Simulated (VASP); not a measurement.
# BW3C3 in VASP: single point with PBEsol

Aim: the single point of BW3C3 with PBEsol.

Program: VASP 6.6.1. These are calculated values, not measurements. Logs are shortened: lines on timing, memory, paths and dates and some standing lists are left out, and cuts for length are marked.

**1. The cell of the first run**

The cell holds a slab with vacuum, 7 atoms: a = 2.898 Å, b = 2.898 Å, c = 26.069 Å, α = 90.00°, β = 90.00°, γ = 120.00°.

**2. Single point, PBEsol**

Contents of INCAR:

```
ALGO = Normal
DIPOL = 0.5 0.5 0.492
EDIFF = 1E-6
ENCUT = 520
GGA = PS
IDIPOL = 3
ISIF = 2
ISMEAR = 0
LASPH = True
LCHARG = False
LDIPOL = True
LREAL = False
LWAVE = False
NBANDS = 38
NELM = 80
PREC = Accurate
SIGMA = 0.1
```

Contents of KPOINTS:

```
k-points
0
Gamma
  12 12 1
```

Contents of POSCAR:

```
BW3C3
1.0
    2.8984136656      0.0000000000      0.0000000000
   -1.4492068328      2.5100998651      0.0000000000
    0.0000000000      0.0000000000     26.0690297653
C W B
3 3 1
Direct
    0.6666666667      0.3333333333      0.3260573975
    0.6666666667      0.3333333333      0.4345237245
    0.6666666667      0.3333333333      0.5438983038
    0.0000000000      0.0000000000      0.3802905610
    0.0000000000      0.0000000000      0.4885335658
    0.0000000000      0.0000000000      0.5957337729
    0.0000000000      0.0000000000      0.6779101969
```

Potentials or basis: VASP PAW PBE potentials, release 64 (C, W_sv, B).

Run with:

```bash
> cat potpaw_PBE.64/C/POTCAR potpaw_PBE.64/W_sv/POTCAR potpaw_PBE.64/B/POTCAR > POTCAR
> mpirun -np 1 vasp_std > vasp.out
```

OUTCAR:

```text
EDIFF = 1E-6
   ENCUT = 520
   GGA = PS
   ISIF = 2
   ISMEAR = 0
   LASPH = True
   LREAL = False
   NELM = 80
   PREC = Accurate

 ion  position               nearest neighbor table
   1  0.667  0.333  0.326-   4 2.19   4 2.19   4 2.19
   2  0.667  0.333  0.435-   5 2.19   5 2.19   5 2.19   4 2.19   4 2.19   4 2.19
   3  0.667  0.333  0.544-   6 2.15   6 2.15   6 2.15   5 2.21   5 2.21   5 2.21
   4  0.000  0.000  0.380-   2 2.19   1 2.19   2 2.19   1 2.19   2 2.19   1 2.19   5 2.82
   5  0.000  0.000  0.489-   2 2.19   2 2.19   2 2.19   3 2.21   3 2.21   3 2.21   6 2.79   4 2.82

   6  0.000  0.000  0.596-   7 2.14   3 2.15   3 2.15   3 2.15   5 2.79
   7  0.000  0.000  0.678-   6 2.14

  LATTYP: Found a hexagonal cell.
 ALAT       =     2.8984136656
 C/A-ratio  =     8.9942405650

  Lattice vectors:

 A1 = (   2.8984136656,   0.0000000000,   0.0000000000)
 A2 = (  -1.4492068328,   2.5100998651,   0.0000000000)
 A3 = (   0.0000000000,   0.0000000000,  26.0690297653)

Analysis of symmetry for initial positions (statically):
=====================================================================
 Subroutine PRICEL returns:
 Original cell was already a primitive cell.

 Routine SETGRP: Setting up the symmetry group for a
 hexagonal supercell.

 Subroutine GETGRP returns: Found  6 space group operations
 (whereof  6 operations were pure point group operations)
 out of a pool of 24 trial point group operations.

The static configuration has the point symmetry C_3v.

Analysis of symmetry for dynamics (positions and initial velocities):
=====================================================================
 Subroutine PRICEL returns:
 Original cell was already a primitive cell.

 Routine SETGRP: Setting up the symmetry group for a
 hexagonal supercell.

 Subroutine GETGRP returns: Found  6 space group operations
 (whereof  6 operations were pure point group operations)
 out of a pool of 24 trial point group operations.

The dynamic configuration has the point symmetry C_3v.

 Subroutine INISYM returns: Found  6 space group operations
 (whereof  6 operations are pure point group operations),
 and found     1 'primitive' translations

----------------------------------------------------------------------------------------

                                     Primitive cell

  volume of cell :     189.6602

  direct lattice vectors                    reciprocal lattice vectors
     2.898413666  0.000000000  0.000000000     0.345016314  0.199195262  0.000000000
[... 104 lines left out ...]
   EFERMI =   0.00;   METHOD = LEGACY
   ISMEAR =     0;   SIGMA  =   0.10  broadening in eV -4-tet -1-fermi 0-gaus
   EFERMI_NEDOS =   21; number of points for ismear=-14 and -15
   IALGO  =     38    algorithm
   IMIX   =      4    mixing-type and parameters
     AMIX     =   0.40;   BMIX     =  1.00
     AMIX_MAG =   1.60;   BMIX_MAG =  1.00
  volume/ion in A,a.u.               =      27.09       182.84
  Fermi-wavevector in a.u.,A,eV,Ry     =   1.096582  2.072239 16.360892  1.202492
  Thomas-Fermi vector in A             =   2.232926
   LORBIT       =      0    0 simple, 1 ext, 2 COOP (PROOUT), +10 PAW based schemes
   GGA     = PS    functional components
   LHFCALC =     F    Hartree Fock is set to
   AEXX    =    0.0000 exact exchange contribution
   IVDW    =     0    specifies the selected vdW correction
   LEPSILON=     F    determine dielectric tensor
   LRPA    =     F    only Hartree local field effects (RPA)
 non-spin polarized calculation
 Gauss-broadening in eV      SIGMA  =   0.10
  energy-cutoff  :      520.00
  volume of cell :      189.66
 maximum number of plane-waves:      5197
 NGX is ok and might be reduce to    24
   NGX = 11   NGY = 11   NGZ = 97

 dipolmoment           0.000000      0.000000      0.125957 electrons x Angstroem

 number of electron      57.0000002 magnetization

 dipolmoment           0.000000      0.000000     -0.028289 electrons x Angstroem

 Free energy of the ion-electron system (eV)
  ---------------------------------------------------
  ext. energy  EPLUGINS =         0.00000000
  ---------------------------------------------------
  free energy    TOTEN  =       -70.33876708 eV

  energy without entropy =      -70.33024623  energy(sigma->0) =      -70.33450666

 E-fermi :   0.1696     XC(G=0):  -6.0262

 val. band max:        0.1607664454   @ k =   0.5000   0.0000   0.0000
 cond. band min:       0.2797308456   @ k =   0.2500   0.1667   0.0000
 fundamental gap:      0.1189644002
 Fermi energy:         0.1696381575

 k-point     1 :       0.0000    0.0000    0.0000
  band No.  band energies     occupation
      1     -73.7555      2.00000
      2     -73.7282      2.00000
      3     -73.4633      2.00000
      4     -38.3743      2.00000
      5     -37.9681      2.00000
      6     -37.6851      2.00000
[... 768 lines left out ...]
     37       5.1377      0.00000
     38       5.3010      0.00000

------------------------ aborting loop because EDIFF is reached ----------------------------------------

 vacuum level on the upper side and lower side of the slab       (xc-potential included)        -0.535         0.232

  FORCE on cell =-STRESS in cart. coord.  units (eV):
  Direction    XX          YY          ZZ          XY          YZ          ZX
  --------------------------------------------------------------------------------------
  -------------------------------------------------------------------------------------
  Total       -2.9910678     -2.9910678     -3.4129348      0.0000000      0.0000000      0.0000000
  in kB      -25.2674024    -25.2674024    -28.8311749      0.0000000      0.0000000      0.0000000
  external PRESSURE =     -26.4553265 kB  Pullay stress =       0.0000000 kB

 VOLUME and BASIS-vectors are now :
 -----------------------------------------------------------------------------
  energy-cutoff  :      520.00
  volume of cell :      189.66
      direct lattice vectors                 reciprocal lattice vectors
     2.898413666  0.000000000  0.000000000     0.345016314  0.199195262  0.000000000
    -1.449206833  2.510099865  0.000000000     0.000000000  0.398390524  0.000000000
     0.000000000  0.000000000 26.069029765     0.000000000  0.000000000  0.038359694

 POSITION                                       TOTAL-FORCE (eV/Angst)
 -----------------------------------------------------------------------------------
      1.44921      0.83670      8.50000         0.000000     -0.000000      4.834235
      1.44921      0.83670     11.32761         0.000000     -0.000000      1.113199
      1.44921      0.83670     14.17890        -0.000000      0.000000     -0.121502
      0.00000      0.00000      9.91381         0.000000     -0.000000     -5.885935
      0.00000      0.00000     12.73560        -0.000000     -0.000000     -0.730822
      0.00000      0.00000     15.53020        -0.000000      0.000000      0.775380
      0.00000      0.00000     17.67246         0.000000     -0.000000      0.015445
 -----------------------------------------------------------------------------------
    total drift:                               -0.000000      0.000000      0.000408

  FREE ENERGIE OF THE ION-ELECTRON SYSTEM (eV)
  ---------------------------------------------------
  free  energy   TOTEN  =       -70.3387670779 eV

  energy  without entropy=      -70.3302462339  energy(sigma->0) =      -70.33450666

 vacuum level on the upper side and lower side of the slab         5.671         6.494
```

stdout:

```text
POSCAR found type information on POSCAR C W B
 POSCAR found :  3 types and       7 ions
 scaLAPACK will be used
 -----------------------------------------------------------------------------
|                                                                             |
|                                                                             |
|     You enforced a specific xc type in the INCAR file but a different       |
|     I HOPE YOU KNOW WHAT YOU ARE DOING!                                     |
|                                                                             |
 -----------------------------------------------------------------------------

 LDA part: xc-table for (Slater+PW92), standard interpolation
 POSCAR, INCAR and KPOINTS ok, starting setup
 FFT: planning ... GRIDC
 FFT: planning ... GRID_SOFT
 FFT: planning ... GRID
 WAVECAR not read
 entering main loop
```

Wall time 3.3 min (1 thread of Intel Xeon 6975P-C (Granite Rapids), shared host); peak memory 0.39 GiB.

What came out:

```yaml
Free_energy: -70.3388 eV
Largest_force: 5.886 eV/Å
Band_gap_on_the_k_mesh: zero (an odd number of electrons rules out a gap without spin polarisation)
```

Forces in eV/Å, atoms in the order of the input:
```
C    0.000  0.000  4.834
C    0.000  0.000  1.113
C    0.000  0.000 -0.122
W    0.000  0.000 -5.886
W    0.000  0.000 -0.731
W    0.000  0.000  0.775
B    0.000  0.000  0.015
```

Caveat: the PAW data sets were made with another functional, which shifts forces and pressure a little; spin-orbit coupling is left out, which moves the levels of the heavy elements.
